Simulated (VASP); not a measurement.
# YbAg (Pm-3m) in VASP: single point with r2SCAN

Aim: the single point of YbAg with r2SCAN.

Program: VASP 6.6.1. These are calculated values, not measurements. Logs are shortened: lines on timing, memory, paths and dates and some standing lists are left out, and cuts for length are marked.

## 1. The cell of the first run

Symmetry: Pm-3m, No. 221, cubic system. Conventional cell: a = 3.679 Å, b = 3.679 Å, c = 3.679 Å, α = 90.00°, β = 90.00°, γ = 90.00°. Within 4.2 Å of Yb (site symmetry m-3m) lie 8 Ag at 3.19 Å and 6 Yb at 3.68 Å. Within 4.2 Å of Ag (site symmetry m-3m) lie 8 Yb at 3.19 Å and 6 Ag at 3.68 Å.

## 2. Single point, r2SCAN

Input file POSCAR:

```
YbAg
1.0
    3.6787000000      0.0000000000      0.0000000000
    0.0000000000      3.6787000000      0.0000000000
    0.0000000000      0.0000000000      3.6787000000
Yb Ag
1 1
Direct
    0.5000000000      0.5000000000      0.5000000000
    0.0000000000      0.0000000000      0.0000000000
```

Input file INCAR.step1:

```
SYSTEM = YbAg
  ALGO = Normal
  EDIFF = 1E-4
  ENCUT = 520
  GGA = PE
  ISMEAR = -1
  LASPH = .TRUE.
  LCHARG = .FALSE.
  LREAL = .FALSE.
  LWAVE = .TRUE.
  NBANDS = 24
  NELM = 80
  PREC = Accurate
  SIGMA = 0.15
```

Input file INCAR.step2:

```
SYSTEM = YbAg
  ALGO = Normal
  EDIFF = 1E-6
  ENCUT = 520
  ISIF = 2
  ISMEAR = -1
  ISTART = 1
  LASPH = .TRUE.
  LCHARG = .FALSE.
  LMIXTAU = .TRUE.
  LREAL = .FALSE.
  LWAVE = .FALSE.
  METAGGA = R2SCAN
  NBANDS = 24
  NELM = 80
  PREC = Accurate
  SIGMA = 0.15
```

Input file KPOINTS:

```
k-points
0
G
  6 6 6
  0 0 0
```

Potentials or basis: VASP PAW PBE potentials, release 64 (Yb, Ag).

On the command line:

```sh
cat potpaw_PBE.64/Yb/POTCAR potpaw_PBE.64/Ag/POTCAR > POTCAR
cp INCAR.step1 INCAR
mpirun -np 1 vasp_std > vasp.out
cp INCAR.step2 INCAR
mpirun -np 1 vasp_std > vasp.out
```

OUTCAR:

```text
SYSTEM = YbAg
   EDIFF = 1E-6
   ENCUT = 520
   ISIF = 2
   ISMEAR = -1
   ISTART = 1
   LASPH = .TRUE.
   LREAL = .FALSE.
   METAGGA = R2SCAN
   NELM = 80
   PREC = Accurate

 ion  position               nearest neighbor table
   1  0.500  0.500  0.500-   2 3.19   2 3.19   2 3.19   2 3.19   2 3.19   2 3.19   2 3.19   2 3.19

   2  0.000  0.000  0.000-   1 3.19   1 3.19   1 3.19   1 3.19   1 3.19   1 3.19   1 3.19   1 3.19

  LATTYP: Found a simple cubic cell.
 ALAT       =     3.6787000000

  Lattice vectors:

 A1 = (   3.6787000000,   0.0000000000,   0.0000000000)
 A2 = (   0.0000000000,   3.6787000000,   0.0000000000)
 A3 = (   0.0000000000,   0.0000000000,   3.6787000000)

Analysis of symmetry for initial positions (statically):
=====================================================================
 Subroutine PRICEL returns:
 Original cell was already a primitive cell.

 Routine SETGRP: Setting up the symmetry group for a
 simple cubic supercell.

 Subroutine GETGRP returns: Found 48 space group operations
 (whereof 48 operations were pure point group operations)
 out of a pool of 48 trial point group operations.

The static configuration has the point symmetry O_h .

Analysis of symmetry for dynamics (positions and initial velocities):
=====================================================================
 Subroutine PRICEL returns:
 Original cell was already a primitive cell.

 Routine SETGRP: Setting up the symmetry group for a
 simple cubic supercell.

 Subroutine GETGRP returns: Found 48 space group operations
 (whereof 48 operations were pure point group operations)
 out of a pool of 48 trial point group operations.

The dynamic configuration has the point symmetry O_h .

 Subroutine INISYM returns: Found 48 space group operations
 (whereof 48 operations are pure point group operations),
 and found     1 'primitive' translations

----------------------------------------------------------------------------------------

                                     Primitive cell

  volume of cell :      49.7832

  direct lattice vectors                    reciprocal lattice vectors
     3.678700000  0.000000000  0.000000000     0.271835159  0.000000000  0.000000000
     0.000000000  3.678700000  0.000000000     0.000000000  0.271835159  0.000000000
     0.000000000  0.000000000  3.678700000     0.000000000  0.000000000  0.271835159

  length of vectors
     3.678700000  3.678700000  3.678700000     0.271835159  0.271835159  0.271835159

  position of ions in fractional coordinates (direct lattice)
     0.500000000  0.500000000  0.500000000
     0.000000000  0.000000000  0.000000000

  ion indices of the primitive-cell ions
   primitive index   ion index
                 1           1
                 2           2

----------------------------------------------------------------------------------------

 KPOINTS: k-points

Automatic generation of k-mesh.
 Grid dimensions read from file:
 generate k-points for:    6    6    6

 Generating k-lattice:

  Cartesian coordinates                     Fractional coordinates (reciprocal lattice)
     0.045305860  0.000000000  0.000000000     0.166666667  0.000000000  0.000000000
     0.000000000  0.045305860  0.000000000     0.000000000  0.166666667  0.000000000
     0.000000000  0.000000000  0.045305860     0.000000000  0.000000000  0.166666667

  Length of vectors
     0.045305860  0.045305860  0.045305860

  Shift w.r.t. Gamma in fractional coordinates (k-lattice)
     0.000000000  0.000000000  0.000000000

 Subroutine IBZKPT returns following result:
 ===========================================

 Found     20 irreducible k-points:

 Following reciprocal coordinates:
            Coordinates               Weight
  0.000000  0.000000  0.000000      1.000000
  0.166667  0.000000  0.000000      6.000000
  0.333333  0.000000  0.000000      6.000000
  0.500000  0.000000  0.000000      3.000000
  0.166667  0.166667  0.000000     12.000000
  0.333333  0.166667  0.000000     24.000000
[... 12 lines left out ...]
  0.500000  0.500000  0.333333      6.000000
  0.500000  0.500000  0.500000      1.000000
   k-points           NKPTS =     20   k-points in BZ     NKDIM =     20   number of bands    NBANDS=     24
   number of dos      NEDOS =    301   number of ions     NIONS =      2
   total plane-waves  NPLWV =  21952
   dimension x,y,z NGX =    28 NGY =   28 NGZ =   28
   dimension x,y,z NGXF=    56 NGYF=   56 NGZF=   56
   ions per type =               1   1
   NGX,Y,Z   is equivalent  to a cutoff of  12.65, 12.65, 12.65 a.u.
   NGXF,Y,Z  is equivalent  to a cutoff of  25.31, 25.31, 25.31 a.u.
 SYSTEM =  YbAg
   PREC   = accura    normal or accurate (medium, high low for compatibility)
   ISTART =      1    job   : 0-new  1-cont  2-samecut
   ICHARG =      0    charge: 1-file 2-atom 10-const
   ISPIN  =      1    spin polarized calculation?
   LNONCOLLINEAR =      F non collinear calculations
   LSORBIT =      F    spin-orbit coupling
   LASPH  =      T    aspherical Exc in radial PAW
   ENCUT  =  520.0 eV  38.22 Ry    6.18 a.u.   6.84  6.84  6.84*2*pi/ulx,y,z
   NELM   =     80;   NELMIN=  2; NELMDL=  0     # of ELM steps
   EDIFF  = 0.1E-05   stopping-criterion for ELM
   LREAL  =      F    real-space projection
   EDIFFG = 0.1E-04   stopping-criterion for IOM
   NSW    =      0    number of steps for IOM
   IBRION =     -1    ionic relax: 0-MD 1-quasi-New 2-CG
   NFREE  =      0    steps in history (QN), initial steepest desc. (CG)
   ISIF   =      2    stress and relaxation
   ISYM   =      2    0-nonsym 1-usesym 2-fastsym
   POTIM  = 0.5000    time-step for ionic-motion
   TEBEG  =    0.0;   TEEND  =   0.0 temperature during run
   PSTRESS=    0.0 pullay stress
   NELECT =      35.0000    total number of electrons
   NUPDOWN=      -1.0000    fix difference up-down
   EMIN   =  10.00;   EMAX   =-10.00  energy-range for DOS
   EFERMI =   0.00;   METHOD = LEGACY
   ISMEAR =    -1;   SIGMA  =   0.15  broadening in eV -4-tet -1-fermi 0-gaus
   EFERMI_NEDOS =   21; number of points for ismear=-14 and -15
   IALGO  =     38    algorithm
   IMIX   =      4    mixing-type and parameters
     AMIX     =   0.40;   BMIX     =  1.00
     AMIX_MAG =   1.60;   BMIX_MAG =  1.00
  volume/ion in A,a.u.               =      24.89       167.98
  Fermi-wavevector in a.u.,A,eV,Ry     =   1.455693  2.750861 28.831320  2.119042
  Thomas-Fermi vector in A             =   2.572698
   LORBIT       =      0    0 simple, 1 ext, 2 COOP (PROOUT), +10 PAW based schemes
   METAGGA = R2SCAN    functional components
   LHFCALC =     F    Hartree Fock is set to
   AEXX    =    0.0000 exact exchange contribution
   IVDW    =     0    specifies the selected vdW correction
   LEPSILON=     F    determine dielectric tensor
   LRPA    =     F    only Hartree local field effects (RPA)
 non-spin polarized calculation
  energy-cutoff  :      520.00
  volume of cell :       49.78
 maximum number of plane-waves:      1376
 NGX is ok and might be reduce to    28
   NGX = 13   NGY = 13   NGZ = 13

 number of electron      35.0000007 magnetization

 Free energy of the ion-electron system (eV)
  ---------------------------------------------------
  ext. energy  EPLUGINS =         0.00000000
  ---------------------------------------------------
  free energy    TOTEN  =       -57.68195811 eV

  energy without entropy =      -57.42740400  energy(sigma->0) =      -57.55468105

 E-fermi :   4.1160     XC(G=0): -11.4524

 val. band max:        3.9390866311   @ k =   0.3333   0.1667   0.0000
 cond. band min:       4.1602465155   @ k =   0.3333   0.1667   0.1667
 fundamental gap:      0.2211598844
 Fermi energy:         4.1159516077

 k-point     1 :       0.0000    0.0000    0.0000
  band No.  band energies     occupation
      1     -49.3771      2.00000
      2     -20.9799      2.00000
      3     -20.9799      2.00000
      4     -20.9799      2.00000
      5      -2.4464      2.00000
      6      -1.4119      2.00000
[... 16 lines left out ...]
     23      10.2943      0.00000
     24      10.2943      0.00000

 k-point     2 :       0.1667    0.0000    0.0000
  band No.  band energies     occupation
      1     -49.3755      2.00000
      2     -21.0305      2.00000
      3     -20.9761      2.00000
      4     -20.9761      2.00000
      5      -2.0312      2.00000
      6      -1.3651      2.00000
[... 16 lines left out ...]
     23      10.2445      0.00000
     24      12.2656      0.00000

 k-point     3 :       0.3333    0.0000    0.0000
  band No.  band energies     occupation
      1     -49.3724      2.00000
      2     -21.1299      2.00000
      3     -20.9685      2.00000
      4     -20.9685      2.00000
      5      -1.2683      2.00000
      6      -1.2395      2.00000
[... 16 lines left out ...]
     23      10.1445      0.00000
     24      14.4826      0.00000

 k-point     4 :       0.5000    0.0000    0.0000
  band No.  band energies     occupation
      1     -49.3708      2.00000
      2     -21.1788      2.00000
      3     -20.9647      2.00000
      4     -20.9647      2.00000
      5      -1.2183      2.00000
      6      -1.0585      2.00000
[... 16 lines left out ...]
     23      11.1729      0.00000
     24      14.3455      0.00000

 k-point     5 :       0.1667    0.1667    0.0000
  band No.  band energies     occupation
      1     -49.3740      2.00000
      2     -21.0288      2.00000
      3     -21.0225      2.00000
      4     -20.9720      2.00000
      5      -1.6808      2.00000
      6      -1.2769      2.00000
[... 343 lines left out ...]
 k-point    18 :       0.5000    0.3333    0.3333
  band No.  band energies     occupation
      1     -49.3617      2.00000
      2     -21.1393      2.00000
      3     -21.0890      2.00000
      4     -21.0883      2.00000
      5      -1.2306      2.00000
      6      -1.0776      2.00000
[... 16 lines left out ...]
     23      10.0076      0.00000
     24      11.6329      0.00000

 k-point    19 :       0.5000    0.5000    0.3333
  band No.  band energies     occupation
      1     -49.3602      2.00000
      2     -21.1338      2.00000
      3     -21.1338      2.00000
      4     -21.0838      2.00000
      5      -1.2144      2.00000
      6      -1.0935      2.00000
[... 16 lines left out ...]
     23      10.0133      0.00000
     24      11.5535      0.00000

 k-point    20 :       0.5000    0.5000    0.5000
  band No.  band energies     occupation
      1     -49.3587      2.00000
      2     -21.1290      2.00000
      3     -21.1290      2.00000
      4     -21.1290      2.00000
      5      -1.1255      2.00000
      6      -1.1255      2.00000
[... 16 lines left out ...]
     23      10.4020      0.00000
     24      11.5960      0.00000

------------------------ aborting loop because EDIFF is reached ----------------------------------------

  FORCE on cell =-STRESS in cart. coord.  units (eV):
  Direction    XX          YY          ZZ          XY          YZ          ZX
  --------------------------------------------------------------------------------------
  -------------------------------------------------------------------------------------
  Total       -0.6668753     -0.6668753     -0.6668753     -0.0000000     -0.0000000     -0.0000000
  in kB      -21.4620949    -21.4620949    -21.4620949     -0.0000000     -0.0000000     -0.0000000
  external PRESSURE =     -21.4620949 kB  Pullay stress =       0.0000000 kB

 VOLUME and BASIS-vectors are now :
 -----------------------------------------------------------------------------
  energy-cutoff  :      520.00
  volume of cell :       49.78
      direct lattice vectors                 reciprocal lattice vectors
     3.678700000  0.000000000  0.000000000     0.271835159  0.000000000  0.000000000
     0.000000000  3.678700000  0.000000000     0.000000000  0.271835159  0.000000000
     0.000000000  0.000000000  3.678700000     0.000000000  0.000000000  0.271835159

 POSITION                                       TOTAL-FORCE (eV/Angst)
 -----------------------------------------------------------------------------------
      1.83935      1.83935      1.83935         0.000000      0.000000      0.000000
      0.00000      0.00000      0.00000         0.000000      0.000000      0.000000
 -----------------------------------------------------------------------------------
    total drift:                                0.000000      0.000000      0.000000

  FREE ENERGIE OF THE ION-ELECTRON SYSTEM (eV)
  ---------------------------------------------------
  free  energy   TOTEN  =       -57.6819581086 eV

  energy  without entropy=      -57.4274040002  energy(sigma->0) =      -57.55468105
```

It took 1.8 min on 1 thread of Intel Xeon 8481C, shared host; peak memory 0.19 GiB.

Results:

* Free energy: -57.6820 eV
* Pressure: -2.1 GPa
* Band gap on the k mesh: zero (an odd number of electrons rules out a gap without spin polarisation)

Caveat: the PAW data sets were made with another functional, which shifts forces and pressure a little; spin-orbit coupling is left out, which moves the levels of the heavy elements. Spin polarisation is off, so any magnetic state and its effect on volume and gap are missing.

The gap in the log of VASP goes by the Fermi energy; the results here count the filled bands.